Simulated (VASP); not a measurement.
Write the native input for VASP 6.6.1 that does the following.

| Property | Result |
| --- | --- |
| Task | single point |
| Functional | r2SCAN |
| Potentials or basis | VASP PAW PBE potentials, release 64 (Ga_d, Ir) |
| Cutoff | 520 eV |
| k mesh | 16 × 16 × 16 |
| Occupations | gaussian, width 0.15 eV |
| Spin | no spin polarisation |
| Dipole correction | no |
| Further INCAR settings | ALGO = Normal; EDIFF = 1e-06; NBANDS = 18 |

Crystal: GaIr.

```
Ga Ir
1.0
     3.24432    0.00000    0.00000
     0.00000    3.24432    0.00000
     0.00000    0.00000    2.88384
Ga Ir
1 1
Direct
  0.00000 0.00000 0.00000
  0.50000 0.50000 0.50000
```

This cell differs from its parent crystal: strain +0.080 along x and y, -0.040 along z.

The input as run:

POSCAR

```
GaIr
1.0
    3.2443200000      0.0000000000      0.0000000000
    0.0000000000      3.2443200000      0.0000000000
    0.0000000000      0.0000000000      2.8838400000
Ga Ir
1 1
Direct
    0.0000000000      0.0000000000      0.0000000000
    0.5000000000      0.5000000000      0.5000000000
```

INCAR.step1

```
SYSTEM = GaIr
PREC = Accurate ; ENCUT = 520
ISMEAR = 0 ; SIGMA = 0.15
LREAL = .False. ; LASPH = .True.
NELM = 60 ; NBANDS = 18
GGA = PE ; ALGO = Normal
EDIFF = 1E-4 ; LWAVE = .True.
LCHARG = .False.
```

INCAR.step2

```
SYSTEM = GaIr
PREC = Accurate ; ENCUT = 520
EDIFF = 1E-6 ; ISMEAR = 0
SIGMA = 0.15 ; LREAL = .False.
LASPH = .True. ; NELM = 60
ALGO = Normal ; ISIF = 2
LWAVE = .False. ; LCHARG = .True.
METAGGA = R2SCAN ; LMIXTAU = .True.
LELF = .True. ; LVHAR = .True.
NBANDS = 18 ; ISTART = 1
```

KPOINTS

```
regular mesh
0
Gamma
  16 16 16
  0 0 0
```

Potentials or basis: VASP PAW PBE potentials, release 64 (Ga_d, Ir).

Launch:

```sh
$ cat potpaw_PBE.64/Ga_d/POTCAR potpaw_PBE.64/Ir/POTCAR > POTCAR
$ cp INCAR.step1 INCAR
$ mpirun -np 1 vasp_std > vasp.out
$ cp INCAR.step2 INCAR
$ mpirun -np 1 vasp_std > vasp.out
```

It gave:

- Pressure: -15.6 GPa
- Band gap on the k mesh: zero (bands 11 and 12 overlap by 1.33 eV)

Caveat: the cell differs from its parent crystal (strain +0.080 along x and y, -0.040 along z); the stress differs along the axes, from -21 to -4 GPa; the PAW data sets were made with another functional, which shifts forces and pressure a little; spin-orbit coupling is left out, which moves the levels of the heavy elements.

Wall time 2.6 min on 1 thread of Intel(R) Xeon(R) 6975P-C (Granite Rapids) (shared host), peak memory 0.33 GiB.
